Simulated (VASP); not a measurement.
Rb3Ge4Br12 (a cell with a defect), 19 atoms in the cell. The cell holds a defect, 19 atoms: a = 9.857 Å, b = 9.857 Å, c = 8.309 Å, α = 99.99°, β = 80.01°, γ = 79.08°. 

| Quantity | Value |
| --- | --- |
| Program | VASP 6.6.1 |
| Task | single point |
| Functional | PBE |
| Dispersion | D3(BJ) |
| Potentials or basis | VASP PAW PBE potentials, release 64 (Rb_sv, Ge_d, Br) |
| Cutoff | 520 eV |
| k mesh | 1 × 1 × 1 |
| Occupations | fermi-dirac, width 0.05 eV |
| Spin | no spin polarisation |
| Dipole correction | no |
| Charge | -1 |
| Further INCAR settings | LREAL = Auto; ALGO = Normal; EDIFF = 1e-07; NBANDS = 98; NELECT = 168.0 |

Potentials or basis: VASP PAW PBE potentials, release 64 (Rb_sv, Ge_d, Br).

Launch:

```console
$ cat potpaw_PBE.64/Rb_sv/POTCAR potpaw_PBE.64/Ge_d/POTCAR potpaw_PBE.64/Br/POTCAR > POTCAR
$ mpirun -np 1 vasp_gam > vasp.out
```

Hardware: 1 thread of Intel(R) Xeon(R) 6975P-C (Granite Rapids) (shared host).

Task: Estimate the wall time of this run.

Result: Wall time 3 min on 1 thread of Intel(R) Xeon(R) 6975P-C (Granite Rapids) (shared host), peak memory 0.75 GiB. Counts: scf iterations 19, k points 1.
